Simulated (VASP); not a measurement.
# HgPt3 (Pm-3m) in VASP: notebook

Aim: see how the results for HgPt3 move with the level of theory and the settings. Levels: LDA, r2SCAN. Tasks: single point.

Everything below comes from runs of VASP 6.6.1. Logs are shortened: lines on timing, memory, paths and dates and some standing lists are left out, and cuts for length are marked.

**1. The cell of the first run**

It takes space group Pm-3m (No. 221, cubic). Conventional cell: a = 4.073 Å, b = 4.073 Å, c = 4.073 Å, α = 90.00°, β = 90.00°, γ = 90.00°. Within 3.8 Å of Hg (site symmetry m-3m) lie 12 Pt at 2.88 Å. Within 3.8 Å of Pt (site symmetry 4/mmm) lie 4 Hg at 2.88 Å and 8 Pt at 2.88 Å.

**2. Single point, LDA**

INCAR reads:

```
PREC = Accurate ; ENCUT = 520
EDIFF = 1E-6 ; ISMEAR = -1
SIGMA = 0.05 ; LREAL = False
LASPH = True ; NELM = 80
ALGO = Normal ; ISIF = 2
LWAVE = False ; LCHARG = False
GGA = CA ; NBANDS = 29
```

KPOINTS reads:

```
Automatic mesh
0
Gamma
  8 8 8
```

POSCAR reads:

```
HgPt3
1.0
    4.0725700000      0.0000000000      0.0000000000
    0.0000000000      4.0725700000      0.0000000000
    0.0000000000      0.0000000000      4.0725700000
Hg Pt
1 3
Direct
    0.0000000000      0.0000000000      0.0000000000
    0.5000000000      0.0000000000      0.5000000000
    0.5000000000      0.5000000000      0.0000000000
    0.0000000000      0.5000000000      0.5000000000
```

Potentials or basis: VASP PAW LDA potentials, release 64 (Hg, Pt).

Launch:

```console
> cat potpaw_LDA.64/Hg/POTCAR potpaw_LDA.64/Pt/POTCAR > POTCAR
> mpirun -np 1 vasp_std > vasp.out
```

OUTCAR:

```text
PREC = Accurate
   ENCUT = 520
   EDIFF = 1E-6
   ISMEAR = -1
   LREAL = False
   LASPH = True
   NELM = 80
   ISIF = 2
   GGA = CA

 ion  position               nearest neighbor table
   1  0.000  0.000  0.000-   2 2.88   3 2.88   4 2.88   2 2.88   4 2.88   3 2.88   4 2.88   4 2.88
                             2 2.88   3 2.88   2 2.88   3 2.88
   2  0.500  0.000  0.500-   1 2.88   3 2.88   4 2.88   1 2.88   3 2.88   3 2.88   4 2.88   3 2.88
                             1 2.88   4 2.88   1 2.88   4 2.88
   3  0.500  0.500  0.000-   1 2.88   2 2.88   4 2.88   2 2.88   4 2.88   1 2.88   2 2.88   2 2.88
                             1 2.88   4 2.88   4 2.88   1 2.88
   4  0.000  0.500  0.500-   1 2.88   2 2.88   3 2.88   1 2.88   3 2.88   1 2.88   2 2.88   1 2.88
                             2 2.88   3 2.88   3 2.88   2 2.88

  LATTYP: Found a simple cubic cell.
 ALAT       =     4.0725700000

  Lattice vectors:

 A1 = (   4.0725700000,   0.0000000000,   0.0000000000)
 A2 = (   0.0000000000,   4.0725700000,   0.0000000000)
 A3 = (   0.0000000000,   0.0000000000,   4.0725700000)

Analysis of symmetry for initial positions (statically):
=====================================================================
 Subroutine PRICEL returns:
 Original cell was already a primitive cell.

 Routine SETGRP: Setting up the symmetry group for a
 simple cubic supercell.

 Subroutine GETGRP returns: Found 48 space group operations
 (whereof 48 operations were pure point group operations)
 out of a pool of 48 trial point group operations.

The static configuration has the point symmetry O_h .

Analysis of symmetry for dynamics (positions and initial velocities):
=====================================================================
 Subroutine PRICEL returns:
 Original cell was already a primitive cell.

 Routine SETGRP: Setting up the symmetry group for a
 simple cubic supercell.

 Subroutine GETGRP returns: Found 48 space group operations
 (whereof 48 operations were pure point group operations)
 out of a pool of 48 trial point group operations.

The dynamic configuration has the point symmetry O_h .

 Subroutine INISYM returns: Found 48 space group operations
 (whereof 48 operations are pure point group operations),
 and found     1 'primitive' translations

----------------------------------------------------------------------------------------
[... 89 lines left out ...]
   ISTART =      0    job   : 0-new  1-cont  2-samecut
   ICHARG =      2    charge: 1-file 2-atom 10-const
   ISPIN  =      1    spin polarized calculation?
   LNONCOLLINEAR =      F non collinear calculations
   LSORBIT =      F    spin-orbit coupling
   LASPH  =      T    aspherical Exc in radial PAW
   ENCUT  =  520.0 eV  38.22 Ry    6.18 a.u.   7.57  7.57  7.57*2*pi/ulx,y,z
   NELM   =     80;   NELMIN=  2; NELMDL= -5     # of ELM steps
   EDIFF  = 0.1E-05   stopping-criterion for ELM
   LREAL  =      F    real-space projection
   EDIFFG = 0.1E-04   stopping-criterion for IOM
   NSW    =      0    number of steps for IOM
   IBRION =     -1    ionic relax: 0-MD 1-quasi-New 2-CG
   NFREE  =      0    steps in history (QN), initial steepest desc. (CG)
   ISIF   =      2    stress and relaxation
   ISYM   =      2    0-nonsym 1-usesym 2-fastsym
   POTIM  = 0.5000    time-step for ionic-motion
   TEBEG  =    0.0;   TEEND  =   0.0 temperature during run
   PSTRESS=    0.0 pullay stress
   NELECT =      42.0000    total number of electrons
   NUPDOWN=      -1.0000    fix difference up-down
   EMIN   =  10.00;   EMAX   =-10.00  energy-range for DOS
   EFERMI =   0.00;   METHOD = LEGACY
   ISMEAR =    -1;   SIGMA  =   0.05  broadening in eV -4-tet -1-fermi 0-gaus
   EFERMI_NEDOS =   21; number of points for ismear=-14 and -15
   IALGO  =     38    algorithm
   IMIX   =      4    mixing-type and parameters
     AMIX     =   0.40;   BMIX     =  1.00
     AMIX_MAG =   1.60;   BMIX_MAG =  1.00
  volume/ion in A,a.u.               =      16.89       113.96
  Fermi-wavevector in a.u.,A,eV,Ry     =   1.397299  2.640512 26.564623  1.952445
  Thomas-Fermi vector in A             =   2.520569
   LORBIT       =      0    0 simple, 1 ext, 2 COOP (PROOUT), +10 PAW based schemes
   GGA     = CA    functional components
   LHFCALC =     F    Hartree Fock is set to
   AEXX    =    0.0000 exact exchange contribution
   IVDW    =     0    specifies the selected vdW correction
   LEPSILON=     F    determine dielectric tensor
   LRPA    =     F    only Hartree local field effects (RPA)
 non-spin polarized calculation
  energy-cutoff  :      520.00
  volume of cell :       67.55
 maximum number of plane-waves:      1856
   NGX = 15   NGY = 15   NGZ = 15

 number of electron      41.9999987 magnetization

 Free energy of the ion-electron system (eV)
  ---------------------------------------------------
  ext. energy  EPLUGINS =         0.00000000
  ---------------------------------------------------
  free energy    TOTEN  =       -23.18427160 eV

  energy without entropy =      -23.14715765  energy(sigma->0) =      -23.16571462

 E-fermi :   8.0154     XC(G=0): -13.0332

 val. band max:        8.0043718393   @ k =   0.5000   0.3750   0.0000
 cond. band min:       8.0541783189   @ k =   0.5000   0.1250   0.1250
 fundamental gap:      0.0498064796
 Fermi energy:         8.0154117943

 k-point     1 :       0.0000    0.0000    0.0000
  band No.  band energies     occupation
      1      -1.6963      2.00000
      2       0.1333      2.00000
      3       0.1333      2.00000
      4       0.5035      2.00000
      5       0.5035      2.00000
      6       0.5035      2.00000
[... 757 lines left out ...]
     28      17.4317      0.00000
     29      19.0440      0.00000

 [... further k-points ...]
[... 5 lines left out ...]
  --------------------------------------------------------------------------------------
  -------------------------------------------------------------------------------------
  Total       -5.7698751     -5.7698751     -5.7698751      0.0000000      0.0000000      0.0000000
  in kB     -136.8583570   -136.8583570   -136.8583570      0.0000000      0.0000000      0.0000000
  external PRESSURE =    -136.8583570 kB  Pullay stress =       0.0000000 kB

 VOLUME and BASIS-vectors are now :
 -----------------------------------------------------------------------------
  energy-cutoff  :      520.00
  volume of cell :       67.55
      direct lattice vectors                 reciprocal lattice vectors
     4.072570000  0.000000000  0.000000000     0.245545196  0.000000000  0.000000000
     0.000000000  4.072570000  0.000000000     0.000000000  0.245545196  0.000000000
     0.000000000  0.000000000  4.072570000     0.000000000  0.000000000  0.245545196

 POSITION                                       TOTAL-FORCE (eV/Angst)
 -----------------------------------------------------------------------------------
      0.00000      0.00000      0.00000         0.000000      0.000000      0.000000
      2.03628      0.00000      2.03628         0.000000      0.000000      0.000000
      2.03628      2.03628      0.00000         0.000000      0.000000      0.000000
      0.00000      2.03628      2.03628         0.000000      0.000000      0.000000
 -----------------------------------------------------------------------------------
    total drift:                                0.000000      0.000000     -0.000000

  FREE ENERGIE OF THE ION-ELECTRON SYSTEM (eV)
  ---------------------------------------------------
  free  energy   TOTEN  =       -23.1842715975 eV

  energy  without entropy=      -23.1471576492  energy(sigma->0) =      -23.16571462
```

OSZICAR:

```text
N       E                     dE             d eps       ncg     rms          rms(c)
DAV:   1     0.290102094003E+03    0.29010E+03   -0.21838E+04  2062   0.142E+03
DAV:   2    -0.145312516199E+02   -0.30463E+03   -0.29013E+03  2201   0.335E+02
DAV:   3    -0.242583286929E+02   -0.97271E+01   -0.95906E+01  2298   0.626E+01
DAV:   4    -0.243297049178E+02   -0.71376E-01   -0.71342E-01  2230   0.528E+00
DAV:   5    -0.243305096379E+02   -0.80472E-03   -0.80469E-03  2325   0.620E-01    0.196E+01
DAV:   6    -0.233174532022E+02    0.10131E+01   -0.21034E+00  2240   0.112E+01    0.114E+01
DAV:   7    -0.231946184045E+02    0.12283E+00   -0.31138E-01  2271   0.554E+00    0.487E+00
DAV:   8    -0.231857135506E+02    0.89049E-02   -0.66518E-02  2245   0.264E+00    0.710E-01
DAV:   9    -0.231843329558E+02    0.13806E-02   -0.40836E-03  2270   0.421E-01    0.295E-01
DAV:  10    -0.231842720640E+02    0.60892E-04   -0.25151E-04  2290   0.998E-02    0.666E-02
DAV:  11    -0.231842715975E+02    0.46652E-06   -0.74429E-06  2225   0.191E-02
   1 F= -.23184272E+02 E0= -.23165715E+02  d E =-.371139E-01
```

It took 18 s on 1 thread of Intel Xeon 6975P-C (Granite Rapids), shared host; peak memory 0.19 GiB.

Results:

```
Free energy            : -23.1843 eV
Pressure               : -13.7 GPa
Band gap on the k mesh : zero (bands 21 and 22 overlap by 0.90 eV)
```

Caveat: spin-orbit coupling is left out, which moves the levels of the heavy elements.

**3. Single point, r2SCAN**

POSCAR is that of step 2.

INCAR.step1 reads:

```
  PREC = Accurate
  ENCUT = 520
  ISMEAR = -1
  SIGMA = 0.05
  LREAL = False
  LASPH = True
  NELM = 80
  NBANDS = 29
  GGA = PE
  ALGO = Normal
  EDIFF = 1E-4
  LWAVE = True
  LCHARG = False
```

INCAR.step2 reads:

```
  PREC = Accurate
  ENCUT = 520
  EDIFF = 1E-7
  ISMEAR = -1
  SIGMA = 0.05
  LREAL = False
  LASPH = True
  NELM = 80
  ALGO = Normal
  ISIF = 2
  LWAVE = False
  LCHARG = False
  METAGGA = R2SCAN
  LMIXTAU = True
  NBANDS = 29
  ISTART = 1
```

KPOINTS is that of step 2.

Potentials or basis: VASP PAW PBE potentials, release 64 (Hg, Pt).

Launch:

```console
> cat potpaw_PBE.64/Hg/POTCAR potpaw_PBE.64/Pt/POTCAR > POTCAR
> cp INCAR.step1 INCAR
> mpirun -np 1 vasp_std > vasp.out
> cp INCAR.step2 INCAR
> mpirun -np 1 vasp_std > vasp.out
```

Wall time 96 s (1 thread of Intel Xeon 6975P-C (Granite Rapids), shared host); peak memory 0.21 GiB.

It converged, with:

| Property | Result |
| --- | --- |
| Free energy | -203.6595 eV |
| Pressure | -5.1 GPa |
| Band gap on the k mesh | zero (bands 21 and 22 overlap by 0.93 eV) |

Levels at points of the mesh, in eV from the Fermi level:
```
           k point  band 18  band 19  band 20  band 21  band 22  band 23  band 24  band 25
(0.00, 0.00, 0.00)     0.01     0.52     0.52     0.52     1.51     1.51     1.51     6.00
(0.50, 0.00, 0.00)    -1.80    -1.72    -1.42    -0.73     0.52     4.86     6.69     7.22
(0.50, 0.50, 0.00)    -2.19    -1.44    -1.39    -0.38     0.28     1.66     1.66     8.57
(0.50, 0.50, 0.50)    -0.66    -0.66    -0.66     0.10     0.10     0.10     0.11     3.47
```

Caveat: the PAW data sets were made with another functional, which shifts forces and pressure a little; spin-orbit coupling is left out, which moves the levels of the heavy elements.
